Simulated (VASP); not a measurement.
## Quasiparticle energies of CdS (Greenockite) in VASP

Wanted: how far GW moves the Kohn-Sham levels of CdS (Greenockite). The cell is of the wurtzite type, one of the forms listed for this formula. The start is a cell from a database of measured crystal structures.

Main program and level: VASP 6.6.1; LDA; plane waves and PAW (Cd, S), in the first sound run; inputs show where later runs differ.

The database entry behind the starting cell differs from later determinations by our own check (about 0.35 % long), so it need not match the best structure at ambient conditions.

## (1) The starting structure

It takes space group P6_3mc (No. 186, hexagonal). Conventional cell: a = 4.150 Å, b = 4.150 Å, c = 6.737 Å, α = 90.00°, β = 90.00°, γ = 120.00°. Nearest to Cd lie 4 S at 2.53 to 2.54 Å. Nearest to S lie 4 Cd at 2.53 to 2.54 Å. Farther neighbours and most contacts between anions are not listed.

Coordinates:

```cif
data_structure
_symmetry_space_group_name_H-M 'P 1'
_symmetry_Int_Tables_number 1
_cell_length_a 4.1500
_cell_length_b 4.1500
_cell_length_c 6.7370
_cell_angle_alpha 90.000
_cell_angle_beta 90.000
_cell_angle_gamma 120.000
_cell_volume 100.48
loop_
_atom_site_label
_atom_site_type_symbol
_atom_site_fract_x
_atom_site_fract_y
_atom_site_fract_z
_atom_site_occupancy
Cd1 Cd 0.66667 0.33333 0.50000 1
Cd2 Cd 0.33333 0.66667 0.00000 1
S3 S 0.66667 0.33333 0.87500 1
S4 S 0.33333 0.66667 0.37500 1
```

## (2) Relaxation

The atoms are relaxed first inside the given cell, which is kept (ISIF = 2), since band edges depend on the positions.

File INCAR:

```
SYSTEM = CdS
PREC = Accurate
ENCUT = 400
EDIFF = 1E-06
NELM = 100
ISMEAR = 0
SIGMA = 0.05
LREAL = .FALSE.
ALGO = Normal
GGA = CA
NBANDS = 24
LWAVE = .FALSE.
LCHARG = .FALSE.
KPAR = 4
IBRION = 2
NSW = 60
ISIF = 2
EDIFFG = -0.01
```

File POSCAR:

```
CdS
1.0
    4.1500000000      0.0000000000      0.0000000000
   -2.0750000000      3.5940054257      0.0000000000
    0.0000000000      0.0000000000      6.7370000000
Cd S
2 2
Direct
    0.6666666667      0.3333333333      0.5000000000
    0.3333333333      0.6666666667      0.0000000000
    0.6666666667      0.3333333333      0.8750000000
    0.3333333333      0.6666666667      0.3750000000
```

File KPOINTS:

```
Automatic mesh
0
Gamma
6 6 3
0 0 0
```

PAW data sets: Cd and S (PBE family, release 64).

Run with:

```sh
mpirun -np 4 vasp_std
```

Output:

```text
[banner, memory and clock lines left out]
running    4 mpi-ranks, on    1 nodes
 distrk:  each k-point on    1 cores,    4 groups
 distr:  one band on    1 cores,    1 groups

 POSCAR found type information on POSCAR CdS
 POSCAR found :  2 types and       4 ions
|                                                                             |
|               ----> ADVICE to this user running VASP <----                  |
|                                                                             |
|     You enforced a specific xc type in the INCAR file but a different       |
|     [... a line on the potential file left out ...]
|     I HOPE YOU KNOW WHAT YOU ARE DOING!                                     |
|                                                                             |

 LDA part: xc-table for (Slater(with rela. corr.)+CA(PZ))
 , standard interpolation
 POSCAR, INCAR and KPOINTS ok, starting setup
 FFT: planning ... GRIDC
 FFT: planning ... GRID_SOFT
 FFT: planning ... GRID
 WAVECAR not read
 entering main loop
       N       E                     dE             d eps       ncg     rms          rms(c)
DAV:   1     0.210477903144E+03    0.21048E+03   -0.15172E+04   672   0.112E+03
DAV:   2    -0.551082508673E+01   -0.21599E+03   -0.20982E+03   776   0.306E+02
DAV:   3    -0.158516617686E+02   -0.10341E+02   -0.10310E+02   792   0.703E+01
DAV:   4    -0.159482663710E+02   -0.96605E-01   -0.96576E-01   848   0.654E+00
DAV:   5    -0.159499485278E+02   -0.16822E-02   -0.16821E-02   800   0.825E-01    0.993E+00
DAV:   6    -0.148969711818E+02    0.10530E+01   -0.24605E+00   912   0.182E+01    0.789E+00
DAV:   7    -0.148810272175E+02    0.15944E-01   -0.69425E-01   776   0.472E+00    0.395E+00
DAV:   8    -0.148718268091E+02    0.92004E-02   -0.10448E-01   824   0.330E+00    0.452E-01
DAV:   9    -0.148681510855E+02    0.36757E-02   -0.21574E-02   888   0.179E+00    0.111E-01
DAV:  10    -0.148681724345E+02   -0.21349E-04   -0.11808E-03   792   0.270E-01    0.786E-02
DAV:  11    -0.148681767863E+02   -0.43519E-05   -0.77775E-05   832   0.590E-02    0.719E-02
DAV:  12    -0.148681851213E+02   -0.83350E-05   -0.37199E-05   776   0.355E-02    0.214E-02
DAV:  13    -0.148681820420E+02    0.30793E-05   -0.87611E-06   816   0.190E-02    0.951E-03
DAV:  14    -0.148681819404E+02    0.10162E-06   -0.33634E-07   472   0.475E-03
   1 F= -.14868182E+02 E0= -.14868182E+02  d E =-.148682E+02
 curvature:   0.00 expect dE= 0.000E+00 dE for cont linesearch  0.000E+00
 trial: gam= 0.00000 g(F)=  0.775E-03 g(S)=  0.000E+00 ort = 0.000E+00 (trialstep = 0.100E+01)
 search vector abs. value=  0.775E-03
 bond charge predicted
       N       E                     dE             d eps       ncg     rms          rms(c)
DAV:   1    -0.148685539223E+02   -0.37188E-03   -0.21004E-01   672   0.273E+00    0.121E-01
DAV:   2    -0.148687815019E+02   -0.22758E-03   -0.25391E-03   840   0.313E-01    0.399E-02
DAV:   3    -0.148687762005E+02    0.53014E-05   -0.22135E-05   792   0.330E-02    0.276E-02
DAV:   4    -0.148687738007E+02    0.23998E-05   -0.14368E-05   864   0.185E-02    0.533E-03
DAV:   5    -0.148687738512E+02   -0.50540E-07   -0.23648E-06   688   0.787E-03
   2 F= -.14868774E+02 E0= -.14868774E+02  d E =-.591911E-03
 trial-energy change:   -0.000592  1 .order   -0.000595   -0.000775   -0.000414
 step:   2.1476(harm=  2.1476)  dis= 0.00657  next Energy=   -14.869015 (dE=-0.833E-03)
 bond charge predicted
       N       E                     dE             d eps       ncg     rms          rms(c)
DAV:   1    -0.148687270299E+02    0.46771E-04   -0.27661E-01   672   0.313E+00    0.141E-01
DAV:   2    -0.148690263138E+02   -0.29928E-03   -0.33500E-03   840   0.359E-01    0.447E-02
DAV:   3    -0.148690194514E+02    0.68624E-05   -0.29205E-05   784   0.379E-02    0.308E-02
DAV:   4    -0.148690164131E+02    0.30383E-05   -0.18238E-05   856   0.209E-02    0.603E-03
DAV:   5    -0.148690164815E+02   -0.68459E-07   -0.30052E-06   696   0.888E-03
   3 F= -.14869016E+02 E0= -.14869016E+02  d E =-.834541E-03
 curvature:  -1.07 expect dE=-0.255E-06 dE for cont linesearch -0.255E-06
 trial: gam=-0.01721 g(F)=  0.238E-06 g(S)=  0.000E+00 ort = 0.136E-04 (trialstep = 0.123E+01)
 search vector abs. value=  0.173E-09
 reached required accuracy - stopping structural energy minimisation
```

Wall time 15 s (4 MPI ranks of AMD EPYC 7R43, shared host); peak memory 0.55 GiB.

The logs omit lines about the potential files and the build; timing stands in the text.

From OUTCAR (step 2):

```text
ion  position               nearest neighbor table
   1  0.667  0.333  0.500-   3 2.53   4 2.54   4 2.54   4 2.54
   2  0.333  0.667  0.000-   4 2.53   3 2.54   3 2.54   3 2.54
   3  0.667  0.333  0.875-   1 2.53   2 2.54   2 2.54   2 2.54
   4  0.333  0.667  0.375-   2 2.53   1 2.54   1 2.54   1 2.54

  LATTYP: Found a hexagonal cell.
 ALAT       =     4.1500000000
 C/A-ratio  =     1.6233734940

 Subroutine GETGRP returns: Found 12 space group operations
 (whereof  6 operations were pure point group operations)

The static configuration has the point symmetry C_3v.
 The point group associated with its full space group is C_6v.

 Found     14 irreducible k-points:

   k-points           NKPTS =     14   k-points in BZ     NKDIM =     14   number of bands    NBANDS=     24

   dimension x,y,z NGX =    28 NGY =   28 NGZ =   48
   dimension x,y,z NGXF=    56 NGYF=   56 NGZF=   96

   ENCUT  =  400.0 eV  29.40 Ry    5.42 a.u.   6.77  6.77 10.99*2*pi/ulx,y,z

   NELECT =      36.0000    total number of electrons

 k-points in reciprocal lattice and weights: Automatic mesh
   0.00000000  0.00000000  0.00000000       0.009
   0.16666667  0.00000000  0.00000000       0.056
   0.33333333 -0.00000000  0.00000000       0.056
   0.50000000 -0.00000000  0.00000000       0.028
   0.16666667  0.16666667  0.00000000       0.056
   0.33333333  0.16666667  0.00000000       0.111
   0.33333333  0.33333333  0.00000000       0.019
   0.00000000  0.00000000  0.33333333       0.019
   0.16666667  0.00000000  0.33333333       0.111
[...]
0.33333333  0.16666667  0.33333333       0.222
   0.33333333  0.33333333  0.33333333       0.037

 average (electrostatic) potential at core
       1 -39.3401       2 -39.3401       3 -89.3913       4 -89.3913

 E-fermi :   1.2029

 k-point     1 :       0.0000    0.0000    0.0000
  band No.  band energies     occupation
    ...
     14       0.1795      2.00000
     15       0.1795      2.00000
     16       0.9077      2.00000
     17       0.9472      2.00000
     18       0.9472      2.00000
     19       1.8811      0.00000
     20       3.4846      0.00000
     21       7.2370      0.00000
     22       7.2370      0.00000
     23       7.5771      0.00000
    ...

 k-point     2 :       0.1667    0.0000    0.0000
  band No.  band energies     occupation
    ...
     14      -0.8237      2.00000
     15      -0.3191      2.00000
     16      -0.1431      2.00000
     17       0.7028      2.00000
     18       0.7553      2.00000
     19       3.0855      0.00000
     20       4.3782      0.00000
     21       6.5026      0.00000
     22       7.5785      0.00000
     23       7.6124      0.00000
    ...

 k-point     3 :       0.3333   -0.0000    0.0000
  band No.  band energies     occupation
    ...
     14      -2.0725      2.00000
     15      -1.6421      2.00000
     16      -0.6996      2.00000
     17       0.1139      2.00000
     18       0.3709      2.00000
     19       4.1677      0.00000
     20       4.7275      0.00000
     21       6.1256      0.00000
     22       6.9577      0.00000
     23       7.8823      0.00000
    ...

  Total       -1.8446875     -1.8446875     -1.7354379      0.0000000      0.0000000      0.0000000
  in kB      -29.4130473    -29.4130473    -27.6710912      0.0000000      0.0000000      0.0000000
  external PRESSURE =     -28.8323953 kB  Pullay stress =       0.0000000 kB

  energy-cutoff  :      400.00
  volume of cell :      100.48
      direct lattice vectors                 reciprocal lattice vectors
     4.150000000  0.000000000  0.000000000     0.240963855  0.139120547  0.000000000
    -2.075000000  3.594005426  0.000000000     0.000000000  0.278241094  0.000000000
     0.000000000  0.000000000  6.737000000     0.000000000  0.000000000  0.148434021

 POSITION                                       TOTAL-FORCE (eV/Angst)
 -----------------------------------------------------------------------------------
      2.07500      1.19800      3.36193        -0.000000      0.000000     -0.001110
     -0.00000      2.39600      6.73043         0.000000      0.000000     -0.001110
      2.07500      1.19800      5.90144         0.000000     -0.000000      0.001110
     -0.00000      2.39600      2.53294        -0.000000      0.000000      0.001110
 -----------------------------------------------------------------------------------
    total drift:                               -0.000000      0.000000     -0.000493

  FREE ENERGIE OF THE ION-ELECTRON SYSTEM (eV)
  ---------------------------------------------------
  free  energy   TOTEN  =       -14.8690164815 eV

  energy  without entropy=      -14.8690164815  energy(sigma->0) =      -14.86901648

 reached required accuracy - stopping structural energy minimisation

[... 3 further parts left out ...]
```

CONTCAR:

```
CdS
   1.00000000000000
     4.1500000000000004    0.0000000000000000    0.0000000000000000
    -2.0750000000000002    3.5940054256999998    0.0000000000000000
     0.0000000000000000    0.0000000000000000    6.7370000000000001
  Cd              S
     2     2
Direct
     0.6666666667000030    0.3333333332999970    0.4990251039852030
     0.3333333332999970    0.6666666667000030    0.9990251039852031
     0.6666666667000030    0.3333333332999970    0.8759748960147969
     0.3333333332999970    0.6666666667000030    0.3759748960147970
```

The PAW data sets were made with PBE, though LDA sets exist; this is a small mismatch. The run keeps the 12 symmetry operations of its start, so it cannot find a distortion of lower symmetry.

Step by step:

```
step  energy less that of the first step (eV)  largest force (eV/Å)
   1                                   0.0000                0.0634
   2                                  -0.0006                0.0339
   3                                  -0.0008                0.0011
```

The relaxed structure:

```
Cd S
1.0
     4.15000    0.00000    0.00000
    -2.07500    3.59401    0.00000
     0.00000    0.00000    6.73700
Cd S
2 2
Direct
  0.66667 0.33333 0.49903
  0.33333 0.66667 0.99903
  0.66667 0.33333 0.87597
  0.33333 0.66667 0.37597
```

Numbers from this step:

```yaml
free_energy_toten: -14.87 eV
fermi_energy: 1.203 eV
pressure: -2.883 GPa
```

At LDA, with these data sets, the largest force is down to 0.0011 eV/Å.

(Part 1 of 4 ends here.)

[Lines on the potential files, build, host, timing and source positions are cut from VASP's logs without a mark.]

[Logs are printed without paths, hosts, clocks, repeated set-up lines and the standing remarks that a program may print on its own settings, such as how far it seeks lower states.]

[Hosts, paths, dates, database ids (printed as entryN), source tags and the programs' standing remarks are cut or masked in the printed files.]

[Pressures printed for these runs are not shown converged in the cutoff: they can be off by several GPa and have the wrong sign.]

[In band tables of VASP the shares of atoms and orbitals are scaled to a sum of 1 inside the atoms' spheres.]
